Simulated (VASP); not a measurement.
# Mo2N (R-3m) in VASP: a series of runs, part 2 of 2

VASP 6.6.1. Earlier steps stand in the parts before.

### Step 4. Single point, PBEsol

File INCAR:

```
PREC     = Accurate       # precision mode
ENCUT    = 520            # plane-wave cutoff, eV
EDIFF    = 1E-6           # SCF threshold, eV
ISMEAR   = 0              # smearing method
SIGMA    = 0.1            # smearing width, eV
LREAL    = F              # projectors in reciprocal space
LASPH    = T              # aspherical terms in the spheres
NELM     = 60             # most SCF steps
ALGO     = Normal         # electronic algorithm
ISIF     = 2              # what is computed and relaxed
LWAVE    = F              # write WAVECAR
LCHARG   = F              # write CHGCAR
GGA      = PS             # functional
NBANDS   = 24             # bands
```

File KPOINTS:

```
regular mesh
0
Gamma
  9 9 9
```

File POSCAR:

```
Mo2N
1.0
    1.4407811828      0.8318354038      5.0020960731
   -1.4407811828      0.8318354038      5.0020960731
    0.0000000000     -1.6636708075      5.0020960731
Mo N
2 1
Direct
    0.2428914800      0.2428914800      0.2428914800
    0.7571085200      0.7571085200      0.7571085200
    0.0000000000      0.0000000000      0.0000000000
```

Potentials or basis: VASP PAW PBE potentials, release 64 (Mo_sv, N).

Started as:

```bash
cat potpaw_PBE.64/Mo_sv/POTCAR potpaw_PBE.64/N/POTCAR > POTCAR
mpirun -np 1 vasp_std > vasp.out
```

OUTCAR:

```text
PREC = Accurate
   ENCUT = 520
   EDIFF = 1E-6
   ISMEAR = 0
   LREAL = F
   LASPH = T
   NELM = 60
   ISIF = 2
   GGA = PS

 ion  position               nearest neighbor table
   1  0.243  0.243  0.243-   3 2.15   3 2.15   3 2.15   2 2.83   2 2.83   2 2.83   2 3.18   2 3.18
                             2 3.18
   2  0.757  0.757  0.757-   3 2.15   3 2.15   3 2.15   1 2.83   1 2.83   1 2.83   1 3.18   1 3.18
                             1 3.18
   3  0.000  0.000  0.000-   2 2.15   2 2.15   1 2.15   1 2.15   2 2.15   1 2.15

  LATTYP: Found a trigonal (rhomboedric) cell.
 ALAT       =     5.2715050678
[... 837 lines left out ...]
     23      17.8435      0.00000
     24      21.2892      0.00000

 [... further k-points ...]
[... 5 lines left out ...]
  --------------------------------------------------------------------------------------
  -------------------------------------------------------------------------------------
  Total       -1.1906233     -1.1906233     -1.9876991      0.0000000     -0.0000000      0.0000000
  in kB      -53.0330048    -53.0330048    -88.5365350      0.0000000     -0.0000000      0.0000000
  external PRESSURE =     -64.8675149 kB  Pullay stress =       0.0000000 kB

 VOLUME and BASIS-vectors are now :
 -----------------------------------------------------------------------------
  energy-cutoff  :      520.00
  volume of cell :       35.97
      direct lattice vectors                 reciprocal lattice vectors
     1.440781183  0.831835404  5.002096073     0.347033960  0.200360150  0.066638731
    -1.440781183  0.831835404  5.002096073    -0.347033960  0.200360150  0.066638731
     0.000000000 -1.663670807  5.002096073     0.000000000 -0.400720301  0.066638731

 POSITION                                       TOTAL-FORCE (eV/Angst)
 -----------------------------------------------------------------------------------
      0.00000      0.00000      3.64490         0.000000      0.000000      0.280547
      0.00000      0.00000     11.36139         0.000000     -0.000000     -0.280547
      0.00000      0.00000      0.00000         0.000000     -0.000000     -0.000000
 -----------------------------------------------------------------------------------
    total drift:                                0.000000     -0.000000      0.000000

  FREE ENERGIE OF THE ION-ELECTRON SYSTEM (eV)
  ---------------------------------------------------
  free  energy   TOTEN  =       -33.2637203023 eV

  energy  without entropy=      -33.2556318693  energy(sigma->0) =      -33.25967609
```

OSZICAR:

```text
N       E                     dE             d eps       ncg     rms          rms(c)
DAV:   1     0.329983703802E+03    0.32998E+03   -0.19908E+04  4096   0.143E+03
DAV:   2    -0.275029555996E+02   -0.35749E+03   -0.34355E+03  4952   0.449E+02
DAV:   3    -0.366173061869E+02   -0.91144E+01   -0.89939E+01  4600   0.748E+01
DAV:   4    -0.366726570241E+02   -0.55351E-01   -0.55325E-01  4472   0.605E+00
DAV:   5    -0.366730154616E+02   -0.35844E-03   -0.35843E-03  4664   0.466E-01    0.329E+01
DAV:   6    -0.337316611450E+02    0.29414E+01   -0.97135E+00  4792   0.263E+01    0.833E+00
DAV:   7    -0.333504334833E+02    0.38123E+00   -0.13058E+00  4704   0.102E+01    0.626E+00
DAV:   8    -0.332677529030E+02    0.82681E-01   -0.25163E-01  4536   0.440E+00    0.107E+00
DAV:   9    -0.332640983978E+02    0.36545E-02   -0.12247E-02  4600   0.101E+00    0.301E-01
DAV:  10    -0.332637193337E+02    0.37906E-03   -0.14681E-03  4904   0.397E-01    0.541E-02
DAV:  11    -0.332637181131E+02    0.12207E-05   -0.53692E-05  4712   0.876E-02    0.183E-02
DAV:  12    -0.332637206355E+02   -0.25224E-05   -0.45999E-06  4712   0.209E-02    0.688E-03
DAV:  13    -0.332637203023E+02    0.33318E-06   -0.71294E-07  2336   0.889E-03
   1 F= -.33263720E+02 E0= -.33259676E+02  d E =-.808843E-02
```

Wall time 82 s (1 thread of AMD EPYC 9R45 (Zen 5), shared host); peak memory 0.24 GiB.

What came out:

```yaml
Free_energy: -33.2637 eV
Pressure: -6.5 GPa
Largest_force: 0.281 eV/Å
Band_gap_on_the_k_mesh: none (metal or under the smearing width)
```

Forces on the atoms (eV/Å):
```
Mo   0.000  0.000  0.281
Mo   0.000  0.000 -0.281
N    0.000  0.000  0.000
```

Levels at points of the mesh, in eV from the Fermi level:
| k point | band 13 | band 14 | band 15 | band 16 | band 17 | band 18 | band 19 | band 20 | band 21 | band 22 |
| --- | --- | --- | --- | --- | --- | --- | --- | --- | --- | --- |
| (0.00, 0.00, 0.00) | -4.06 | -1.78 | -1.46 | -1.46 | -0.43 | 0.48 | 0.48 | 0.96 | 0.96 | 3.66 |

Caveat: the PAW data sets were made with another functional, which shifts forces and pressure a little.

### Step 5. The runs side by side

| smearing | gap on the mesh (eV) | pressure (GPa) | largest force (eV/Å) |
| --- | --- | --- | --- |
| gaussian 0.01 eV | none | -6.5 | 0.31 |
| gaussian 0.05 eV | none | -6.5 | 0.30 |
| gaussian 0.1 eV | none | -6.5 | 0.28 |

Alike in all rows: task single point; level PBEsol; potentials or basis VASP PAW PBE potentials, release 64 (Mo_sv, N); no spin polarisation; cell as given; k mesh 9 × 9 × 9; cutoff (eV) 520.

Every run on the cell as given and a fine mesh finds a metal.

Caveats: the PAW data sets were made with another functional, which shifts forces and pressure a little.

Total energies depend on the potentials used, so only differences within one code and one set of settings carry meaning.
